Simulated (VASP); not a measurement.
# HgPd (P4/mmm) in VASP: single point with PBEsol

Aim: the single point of HgPd with PBEsol.

All numbers are computed with VASP 6.6.1; they aren't measurements. Logs are shortened: lines on timing, memory, paths and dates and some standing lists are left out, and cuts for length are marked.

## 1. The cell of the first run

It takes space group P4/mmm (No. 123, tetragonal). The conventional cell has a = 3.026 Å, b = 3.026 Å, c = 3.702 Å, α = 90.00°, β = 90.00°, γ = 90.00°. Within 3.8 Å of Hg (site symmetry 4/mmm) lie 8 Pd at 2.83 Å and 6 Hg at 3.03 to 3.70 Å. Within 3.8 Å of Pd (site symmetry 4/mmm) lie 8 Hg at 2.83 Å and 6 Pd at 3.03 to 3.70 Å.

## 2. Single point, PBEsol (16.95 Å³/atom)

The input, INCAR:

```
SYSTEM = HgPd
ALGO = Normal
EDIFF = 1E-6
ENCUT = 630
GGA = PS
GGA_COMPAT = .False.
ISIF = 2
ISMEAR = -1
LASPH = .True.
LCHARG = .True.
LELF = .True.
LREAL = .False.
LVHAR = .True.
LWAVE = .False.
NBANDS = 26
NELM = 120
PREC = Accurate
SIGMA = 0.05
```

The input, KPOINTS:

```
k-points
0
Gamma
  12 12 10
  0 0 0
```

The input, POSCAR:

```
HgPd
1.0
    3.0260000000      0.0000000000      0.0000000000
    0.0000000000      3.0260000000      0.0000000000
    0.0000000000      0.0000000000      3.7020000000
Hg Pd
1 1
Direct
    0.0000000000      0.0000000000      0.0000000000
    0.5000000000      0.5000000000      0.5000000000
```

Potentials or basis: VASP PAW PBE potentials, release 64 (Hg_sv_GW, Pd_sv_GW).

On the command line:

```sh
> cat potpaw_PBE.64/Hg_sv_GW/POTCAR potpaw_PBE.64/Pd_sv_GW/POTCAR > POTCAR
> mpirun -np 1 vasp_std > vasp.out
```

OUTCAR:

```text
SYSTEM = HgPd
   EDIFF = 1E-6
   ENCUT = 630
   GGA = PS
   ISIF = 2
   ISMEAR = -1
   LASPH = .True.
   LREAL = .False.
   NELM = 120
   PREC = Accurate

 ion  position               nearest neighbor table
   1  0.000  0.000  0.000-   2 2.83   2 2.83   2 2.83   2 2.83   2 2.83   2 2.83   2 2.83   2 2.83

   2  0.500  0.500  0.500-   1 2.83   1 2.83   1 2.83   1 2.83   1 2.83   1 2.83   1 2.83   1 2.83

  LATTYP: Found a simple tetragonal cell.
 ALAT       =     3.0260000000
 C/A-ratio  =     1.2233972241

  Lattice vectors:

 A1 = (   3.0260000000,   0.0000000000,   0.0000000000)
 A2 = (   0.0000000000,   3.0260000000,   0.0000000000)
 A3 = (   0.0000000000,   0.0000000000,   3.7020000000)

Analysis of symmetry for initial positions (statically):
=====================================================================
 Subroutine PRICEL returns:
 Original cell was already a primitive cell.

 Routine SETGRP: Setting up the symmetry group for a
 simple tetragonal supercell.

 Subroutine GETGRP returns: Found 16 space group operations
 (whereof 16 operations were pure point group operations)
 out of a pool of 16 trial point group operations.

The static configuration has the point symmetry D_4h.

Analysis of symmetry for dynamics (positions and initial velocities):
=====================================================================
 Subroutine PRICEL returns:
 Original cell was already a primitive cell.

 Routine SETGRP: Setting up the symmetry group for a
 simple tetragonal supercell.

 Subroutine GETGRP returns: Found 16 space group operations
 (whereof 16 operations were pure point group operations)
 out of a pool of 16 trial point group operations.

The dynamic configuration has the point symmetry D_4h.

 Subroutine INISYM returns: Found 16 space group operations
 (whereof 16 operations are pure point group operations),
 and found     1 'primitive' translations

----------------------------------------------------------------------------------------

                                     Primitive cell

  volume of cell :      33.8980

  direct lattice vectors                    reciprocal lattice vectors
     3.026000000  0.000000000  0.000000000     0.330469266  0.000000000  0.000000000
     0.000000000  3.026000000  0.000000000     0.000000000  0.330469266  0.000000000
     0.000000000  0.000000000  3.702000000     0.000000000  0.000000000  0.270124257

  length of vectors
     3.026000000  3.026000000  3.702000000     0.330469266  0.330469266  0.270124257

[... 73 lines left out ...]
   ICHARG =      2    charge: 1-file 2-atom 10-const
   ISPIN  =      1    spin polarized calculation?
   LNONCOLLINEAR =      F non collinear calculations
   LSORBIT =      F    spin-orbit coupling
   LASPH  =      T    aspherical Exc in radial PAW
   ENCUT  =  630.0 eV  46.30 Ry    6.80 a.u.   6.19  6.19  7.58*2*pi/ulx,y,z
   NELM   =    120;   NELMIN=  2; NELMDL= -5     # of ELM steps
   EDIFF  = 0.1E-05   stopping-criterion for ELM
   LREAL  =      F    real-space projection
   EDIFFG = 0.1E-04   stopping-criterion for IOM
   NSW    =      0    number of steps for IOM
   IBRION =     -1    ionic relax: 0-MD 1-quasi-New 2-CG
   NFREE  =      0    steps in history (QN), initial steepest desc. (CG)
   ISIF   =      2    stress and relaxation
   ISYM   =      2    0-nonsym 1-usesym 2-fastsym
   POTIM  = 0.5000    time-step for ionic-motion
   TEBEG  =    0.0;   TEEND  =   0.0 temperature during run
   PSTRESS=    0.0 pullay stress
   NELECT =      38.0000    total number of electrons
   NUPDOWN=      -1.0000    fix difference up-down
   EMIN   =  10.00;   EMAX   =-10.00  energy-range for DOS
   EFERMI =   0.00;   METHOD = LEGACY
   ISMEAR =    -1;   SIGMA  =   0.05  broadening in eV -4-tet -1-fermi 0-gaus
   EFERMI_NEDOS =   21; number of points for ismear=-14 and -15
   IALGO  =     38    algorithm
   IMIX   =      4    mixing-type and parameters
     AMIX     =   0.40;   BMIX     =  1.00
     AMIX_MAG =   1.60;   BMIX_MAG =  1.00
  volume/ion in A,a.u.               =      16.95       114.38
  Fermi-wavevector in a.u.,A,eV,Ry     =   1.700636  3.213735 39.350247  2.892162
  Thomas-Fermi vector in A             =   2.780735
   LORBIT       =      0    0 simple, 1 ext, 2 COOP (PROOUT), +10 PAW based schemes
   GGA     = PS    functional components
   LHFCALC =     F    Hartree Fock is set to
   AEXX    =    0.0000 exact exchange contribution
   IVDW    =     0    specifies the selected vdW correction
   LEPSILON=     F    determine dielectric tensor
   LRPA    =     F    only Hartree local field effects (RPA)
 non-spin polarized calculation
  energy-cutoff  :      630.00
  volume of cell :       33.90
 maximum number of plane-waves:      1240
 NGX is ok and might be reduce to    28
   NGX = 13   NGY = 13   NGZ = 15

 number of electron      38.0000002 magnetization

 Free energy of the ion-electron system (eV)
  ---------------------------------------------------
  ext. energy  EPLUGINS =         0.00000000
  ---------------------------------------------------
  free energy    TOTEN  =        -5.59059306 eV

  energy without entropy =       -5.58744620  energy(sigma->0) =       -5.58901963

 E-fermi :   8.5088     XC(G=0): -13.2239

 val. band max:        8.4669735162   @ k =   0.3333   0.1667   0.5000
 cond. band min:       8.5542486146   @ k =   0.2500   0.2500   0.5000
 fundamental gap:      0.0872750985
 Fermi energy:         8.5087747876

 k-point     1 :       0.0000    0.0000    0.0000
  band No.  band energies     occupation
      1    -106.8804      2.00000
      2     -75.6870      2.00000
      3     -55.1584      2.00000
      4     -55.1584      2.00000
      5     -55.1511      2.00000
      6     -41.4846      2.00000
[... 685 lines left out ...]
     25      20.0779      0.00000
     26      20.8041      0.00000

 [... further k-points ...]
[... 5 lines left out ...]
  --------------------------------------------------------------------------------------
  -------------------------------------------------------------------------------------
  Total       -0.0360912     -0.0360912      0.0260143      0.0000000      0.0000000      0.0000000
  in kB       -1.7058362     -1.7058362      1.2295552      0.0000000      0.0000000      0.0000000
  external PRESSURE =      -0.7273724 kB  Pullay stress =       0.0000000 kB

 VOLUME and BASIS-vectors are now :
 -----------------------------------------------------------------------------
  energy-cutoff  :      630.00
  volume of cell :       33.90
      direct lattice vectors                 reciprocal lattice vectors
     3.026000000  0.000000000  0.000000000     0.330469266  0.000000000  0.000000000
     0.000000000  3.026000000  0.000000000     0.000000000  0.330469266  0.000000000
     0.000000000  0.000000000  3.702000000     0.000000000  0.000000000  0.270124257

 POSITION                                       TOTAL-FORCE (eV/Angst)
 -----------------------------------------------------------------------------------
      0.00000      0.00000      0.00000         0.000000      0.000000      0.000000
      1.51300      1.51300      1.85100         0.000000      0.000000      0.000000
 -----------------------------------------------------------------------------------
    total drift:                                0.000000      0.000000      0.000000

  FREE ENERGIE OF THE ION-ELECTRON SYSTEM (eV)
  ---------------------------------------------------
  free  energy   TOTEN  =        -5.5905930559 eV

  energy  without entropy=       -5.5874462018  energy(sigma->0) =       -5.58901963
```

OSZICAR:

```text
N       E                     dE             d eps       ncg     rms          rms(c)
DAV:   1     0.962193295815E+03    0.96219E+03   -0.24407E+04  8792   0.239E+03
DAV:   2     0.852461083879E+02   -0.87695E+03   -0.83769E+03  8736   0.939E+02
DAV:   3    -0.277107986563E+01   -0.88017E+02   -0.85991E+02 13444   0.307E+02
DAV:   4    -0.654136112034E+01   -0.37703E+01   -0.37553E+01 12568   0.831E+01
DAV:   5    -0.678702903360E+01   -0.24567E+00   -0.24562E+00 13702   0.180E+01    0.585E+01
DAV:   6    -0.589139566612E+01    0.89563E+00   -0.84313E+00 12218   0.403E+01    0.193E+01
DAV:   7    -0.576314984920E+01    0.12825E+00   -0.34544E+00 12766   0.363E+01    0.183E+01
DAV:   8    -0.559137959433E+01    0.17177E+00   -0.60205E-01 12306   0.119E+01    0.190E+00
DAV:   9    -0.559076510960E+01    0.61448E-03   -0.38409E-02 14006   0.284E+00    0.508E-01
DAV:  10    -0.559067284844E+01    0.92261E-04   -0.13810E-03 12984   0.422E-01    0.474E-01
DAV:  11    -0.559061178059E+01    0.61068E-04   -0.23775E-04 12038   0.339E-01    0.114E-01
DAV:  12    -0.559059263320E+01    0.19147E-04   -0.10710E-04 12346   0.177E-01    0.212E-02
DAV:  13    -0.559059305588E+01   -0.42269E-06   -0.49043E-06 10870   0.336E-02
   1 F= -.55905931E+01 E0= -.55890196E+01  d E =-.314685E-02
```

stdout:

```text
POSCAR found type information on POSCAR HgPd
 POSCAR found :  2 types and       2 ions
 scaLAPACK will be used
 -----------------------------------------------------------------------------
|                                                                             |
|                                                                             |
|     You enforced a specific xc type in the INCAR file but a different       |
|     I HOPE YOU KNOW WHAT YOU ARE DOING!                                     |
|                                                                             |
 -----------------------------------------------------------------------------

 LDA part: xc-table for (Slater+PW92), standard interpolation
 POSCAR, INCAR and KPOINTS ok, starting setup
 FFT: planning ... GRIDC
 FFT: planning ... GRID_SOFT
 FFT: planning ... GRID
 WAVECAR not read
 entering main loop
```

It took 79 s on 1 thread of Intel Xeon 6975P-C (Granite Rapids), shared host; peak memory 0.38 GiB.

What came out:

| Quantity | Value |
| --- | --- |
| Free energy | -5.5906 eV |
| Pressure | -0.1 GPa |
| Band gap on the k mesh | zero (bands 19 and 20 overlap by 3.77 eV) |

Caveat: the PAW data sets were made with another functional, which shifts forces and pressure a little; spin-orbit coupling is left out, which moves the levels of the heavy elements.

The gap in the log of VASP goes by the Fermi energy; the results here count the filled bands.